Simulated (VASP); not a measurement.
# Ti2AlC (P6_3/mmc) in VASP: further runs

Runs on Ti2AlC. Level: PBEsol. Tasks: single point.

Program: VASP 6.6.1. These are calculated values, not measurements. Logs are shortened: lines on timing, memory, paths and dates and some standing lists are left out, and cuts for length are marked.

### 1 The cell of the first run

Symmetry: P6_3/mmc, No. 194, hexagonal system. Conventional cell: a = 2.916 Å, b = 2.916 Å, c = 12.546 Å, α = 90.00°, β = 90.00°, γ = 120.00°. Within 2.6 Å of Ti (site symmetry 3m) lie 3 C at 1.98 Å. Al (site symmetry -6m2) has 6 Ti at 2.69 Å and 6 Al at 2.92 Å within 3.5 Å. C (site symmetry -3m) has 6 Ti at 1.98 Å within 2.6 Å.

### 2 Single point, PBEsol (strain -0.040 along x and y, -0.080 along z)

File INCAR:

```
PREC = Accurate
ENCUT = 520
EDIFF = 1E-6
ISMEAR = 0
SIGMA = 0.15
LREAL = F
LASPH = T
NELM = 80
ALGO = Normal
ISIF = 2
LWAVE = F
LCHARG = F
GGA = PS
NBANDS = 41
```

File KPOINTS:

```
Automatic mesh
0
Gamma
  18 18 4
```

File POSCAR:

```
Ti2AlC
1.0
    2.9163931257      0.0000000000      0.0000000000
   -1.4581965628      2.5256705343      0.0000000000
    0.0000000000      0.0000000000     12.5455821139
Ti Al C
4 2 2
Direct
    0.3333333333      0.6666666667      0.0832777519
    0.6666666667      0.3333333333      0.5832777519
    0.6666666667      0.3333333333      0.9167222481
    0.3333333333      0.6666666667      0.4167222481
    0.3333333333      0.6666666667      0.7500000000
    0.6666666667      0.3333333333      0.2500000000
    0.0000000000      0.0000000000      0.0000000000
    0.0000000000      0.0000000000      0.5000000000
```

Potentials or basis: VASP PAW PBE potentials, release 64 (Ti_sv, Al, C).

Started as:

```sh
> cat potpaw_PBE.64/Ti_sv/POTCAR potpaw_PBE.64/Al/POTCAR potpaw_PBE.64/C/POTCAR > POTCAR
> mpirun -np 1 vasp_std > vasp.out
```

OUTCAR:

```text
PREC = Accurate
   ENCUT = 520
   EDIFF = 1E-6
   ISMEAR = 0
   LREAL = F
   LASPH = T
   NELM = 80
   ISIF = 2
   GGA = PS

 ion  position               nearest neighbor table
   1  0.333  0.667  0.083-   7 1.98   7 1.98   7 1.98   3 2.68   3 2.68   3 2.68   6 2.69   6 2.69
                             6 2.69
   2  0.667  0.333  0.583-   8 1.98   8 1.98   8 1.98   4 2.68   4 2.68   4 2.68   5 2.69   5 2.69
                             5 2.69
   3  0.667  0.333  0.917-   7 1.98   7 1.98   7 1.98   1 2.68   1 2.68   1 2.68   5 2.69   5 2.69
                             5 2.69
   4  0.333  0.667  0.417-   8 1.98   8 1.98   8 1.98   2 2.68   2 2.68   2 2.68   6 2.69   6 2.69
                             6 2.69
   5  0.333  0.667  0.750-   2 2.69   3 2.69   2 2.69   3 2.69   2 2.69   3 2.69
   6  0.667  0.333  0.250-   1 2.69   4 2.69   1 2.69   4 2.69   1 2.69   4 2.69
   7  0.000  0.000  0.000-   1 1.98   3 1.98   1 1.98   3 1.98   3 1.98   1 1.98
   8  0.000  0.000  0.500-   2 1.98   4 1.98   4 1.98   2 1.98   2 1.98   4 1.98

  LATTYP: Found a hexagonal cell.
 ALAT       =     2.9163931257
 C/A-ratio  =     4.3017458803

  Lattice vectors:

 A1 = (   2.9163931257,   0.0000000000,   0.0000000000)
 A2 = (  -1.4581965628,   2.5256705343,   0.0000000000)
 A3 = (   0.0000000000,   0.0000000000,  12.5455821139)

Analysis of symmetry for initial positions (statically):
=====================================================================
 Subroutine PRICEL returns:
 Original cell was already a primitive cell.

 Routine SETGRP: Setting up the symmetry group for a
 hexagonal supercell.

 Subroutine GETGRP returns: Found 24 space group operations
 (whereof 12 operations were pure point group operations)
 out of a pool of 24 trial point group operations.

The static configuration has the point symmetry D_3d.
 The point group associated with its full space group is D_6h.

Analysis of symmetry for dynamics (positions and initial velocities):
=====================================================================
 Subroutine PRICEL returns:
 Original cell was already a primitive cell.

 Routine SETGRP: Setting up the symmetry group for a
 hexagonal supercell.

 Subroutine GETGRP returns: Found 24 space group operations
 (whereof 12 operations were pure point group operations)
 out of a pool of 24 trial point group operations.

The dynamic configuration has the point symmetry D_3d.
 The point group associated with its full space group is D_6h.

 Subroutine INISYM returns: Found 24 space group operations
[... 110 lines left out ...]
   LREAL  =      F    real-space projection
   EDIFFG = 0.1E-04   stopping-criterion for IOM
   NSW    =      0    number of steps for IOM
   IBRION =     -1    ionic relax: 0-MD 1-quasi-New 2-CG
   NFREE  =      0    steps in history (QN), initial steepest desc. (CG)
   ISIF   =      2    stress and relaxation
   ISYM   =      2    0-nonsym 1-usesym 2-fastsym
   POTIM  = 0.5000    time-step for ionic-motion
   TEBEG  =    0.0;   TEEND  =   0.0 temperature during run
   PSTRESS=    0.0 pullay stress
   NELECT =      62.0000    total number of electrons
   NUPDOWN=      -1.0000    fix difference up-down
   EMIN   =  10.00;   EMAX   =-10.00  energy-range for DOS
   EFERMI =   0.00;   METHOD = LEGACY
   ISMEAR =     0;   SIGMA  =   0.15  broadening in eV -4-tet -1-fermi 0-gaus
   EFERMI_NEDOS =   21; number of points for ismear=-14 and -15
   IALGO  =     38    algorithm
   IMIX   =      4    mixing-type and parameters
     AMIX     =   0.40;   BMIX     =  1.00
     AMIX_MAG =   1.60;   BMIX_MAG =  1.00
  volume/ion in A,a.u.               =      11.55        77.95
  Fermi-wavevector in a.u.,A,eV,Ry     =   1.433180  2.708318 27.946450  2.054006
  Thomas-Fermi vector in A             =   2.552727
   LORBIT       =      0    0 simple, 1 ext, 2 COOP (PROOUT), +10 PAW based schemes
   GGA     = PS    functional components
   LHFCALC =     F    Hartree Fock is set to
   AEXX    =    0.0000 exact exchange contribution
   IVDW    =     0    specifies the selected vdW correction
   LEPSILON=     F    determine dielectric tensor
   LRPA    =     F    only Hartree local field effects (RPA)
 non-spin polarized calculation
 Gauss-broadening in eV      SIGMA  =   0.15
  energy-cutoff  :      520.00
  volume of cell :       92.41
 maximum number of plane-waves:      2542
 NGX is ok and might be reduce to    24
   NGX = 11   NGY = 11   NGZ = 47

 number of electron      61.9999988 magnetization

 Free energy of the ion-electron system (eV)
  ---------------------------------------------------
  ext. energy  EPLUGINS =         0.00000000
  ---------------------------------------------------
  free energy    TOTEN  =       -64.96957976 eV

  energy without entropy =      -64.94477891  energy(sigma->0) =      -64.95717934

 E-fermi :   9.7939     XC(G=0): -12.3665

 val. band max:        9.7873715717   @ k =   0.1667   0.0556   0.0000
 cond. band min:       9.7963866571   @ k =   0.3333   0.3333   0.2500
 fundamental gap:      0.0090150854
 Fermi energy:         9.7938527710

 k-point     1 :       0.0000    0.0000    0.0000
  band No.  band energies     occupation
      1     -45.9144      2.00000
      2     -45.9141      2.00000
      3     -45.7330      2.00000
      4     -45.7327      2.00000
      5     -22.7864      2.00000
      6     -22.7785      2.00000
[... 1045 lines left out ...]
     40      13.9417      0.00000
     41      14.0444      0.00000

 [... further k-points ...]
[... 5 lines left out ...]
  --------------------------------------------------------------------------------------
  -------------------------------------------------------------------------------------
  Total       19.9729158     19.9729158     28.4397504      0.0000000      0.0000000      0.0000000
  in kB      346.2888210    346.2888210    493.0861243      0.0000000      0.0000000      0.0000000
  external PRESSURE =     395.2212555 kB  Pullay stress =       0.0000000 kB

 VOLUME and BASIS-vectors are now :
 -----------------------------------------------------------------------------
  energy-cutoff  :      520.00
  volume of cell :       92.41
      direct lattice vectors                 reciprocal lattice vectors
     2.916393126  0.000000000  0.000000000     0.342889301  0.197967230  0.000000000
    -1.458196563  2.525670534  0.000000000     0.000000000  0.395934460  0.000000000
     0.000000000  0.000000000 12.545582114     0.000000000  0.000000000  0.079709334

 POSITION                                       TOTAL-FORCE (eV/Angst)
 -----------------------------------------------------------------------------------
     -0.00000      1.68378      1.04477         0.000000     -0.000000      2.361224
      1.45820      0.84189      7.31756        -0.000000      0.000000      2.361224
      1.45820      0.84189     11.50081        -0.000000      0.000000     -2.361224
     -0.00000      1.68378      5.22802        -0.000000     -0.000000     -2.361224
     -0.00000      1.68378      9.40919         0.000000      0.000000      0.000000
      1.45820      0.84189      3.13640         0.000000      0.000000      0.000000
      0.00000      0.00000      0.00000        -0.000000      0.000000      0.000000
      0.00000      0.00000      6.27279        -0.000000      0.000000      0.000000
 -----------------------------------------------------------------------------------
    total drift:                               -0.000000      0.000000     -0.000000

  FREE ENERGIE OF THE ION-ELECTRON SYSTEM (eV)
  ---------------------------------------------------
  free  energy   TOTEN  =       -64.9695797642 eV

  energy  without entropy=      -64.9447789145  energy(sigma->0) =      -64.95717934
```

OSZICAR:

```text
N       E                     dE             d eps       ncg     rms          rms(c)
DAV:   1     0.811600272621E+03    0.81160E+03   -0.30135E+04  9102   0.181E+03
DAV:   2     0.428119483665E+02   -0.76879E+03   -0.74299E+03  9151   0.552E+02
DAV:   3    -0.689505369286E+02   -0.11176E+03   -0.10824E+03 13968   0.180E+02
DAV:   4    -0.796803056795E+02   -0.10730E+02   -0.10684E+02 13370   0.535E+01
DAV:   5    -0.802326882479E+02   -0.55238E+00   -0.55216E+00 13983   0.113E+01    0.398E+01
DAV:   6    -0.642534259270E+02    0.15979E+02   -0.97421E+01 12502   0.678E+01    0.112E+01
DAV:   7    -0.649000716376E+02   -0.64665E+00   -0.11261E+01 13335   0.178E+01    0.708E+00
DAV:   8    -0.649851218917E+02   -0.85050E-01   -0.12835E+00 13158   0.578E+00    0.240E+00
DAV:   9    -0.649733589167E+02    0.11763E-01   -0.68722E-01 13350   0.482E+00    0.118E+00
DAV:  10    -0.649688399669E+02    0.45189E-02   -0.85120E-02 13375   0.202E+00    0.458E-01
DAV:  11    -0.649695637657E+02   -0.72380E-03   -0.14753E-02 13638   0.777E-01    0.714E-02
DAV:  12    -0.649695894506E+02   -0.25685E-04   -0.13245E-03 14105   0.251E-01    0.402E-02
DAV:  13    -0.649695797005E+02    0.97501E-05   -0.10557E-04 13479   0.647E-02    0.575E-03
DAV:  14    -0.649695797642E+02   -0.63641E-07   -0.67372E-06 11260   0.258E-02
   1 F= -.64969580E+02 E0= -.64957179E+02  d E =-.248008E-01
```

stdout:

```text
POSCAR found type information on POSCAR TiAlC
 POSCAR found :  3 types and       8 ions
 scaLAPACK will be used
 -----------------------------------------------------------------------------
|                                                                             |
|                                                                             |
|     You enforced a specific xc type in the INCAR file but a different       |
|     I HOPE YOU KNOW WHAT YOU ARE DOING!                                     |
|                                                                             |
 -----------------------------------------------------------------------------

 LDA part: xc-table for (Slater+PW92), standard interpolation
 POSCAR, INCAR and KPOINTS ok, starting setup
 FFT: planning ... GRIDC
 FFT: planning ... GRID_SOFT
 FFT: planning ... GRID
 WAVECAR not read
 entering main loop
```

Wall time 16 min (1 thread of Intel Xeon 8259CL, shared host); peak memory 0.47 GiB.

Results:

```
Free energy            : -64.9696 eV
Pressure               : 39.5 GPa
Largest force          : 2.361 eV/Å
Band gap on the k mesh : zero (band 31 reaches 10.88 eV, above the bottom of band 32 at 9.03 eV)
```

Forces in eV/Å, atoms in the order of the input:
```
Ti   0.000  0.000  2.361
Ti   0.000  0.000  2.361
Ti   0.000  0.000 -2.361
Ti   0.000  0.000 -2.361
Al   0.000  0.000  0.000
Al   0.000  0.000  0.000
C    0.000  0.000  0.000
C    0.000  0.000  0.000
```

Caveat: the cell differs from its parent crystal (strain -0.040 along x and y, -0.080 along z); the PAW data sets were made with another functional, which shifts forces and pressure a little.

(Continued in part 2 of 2.)
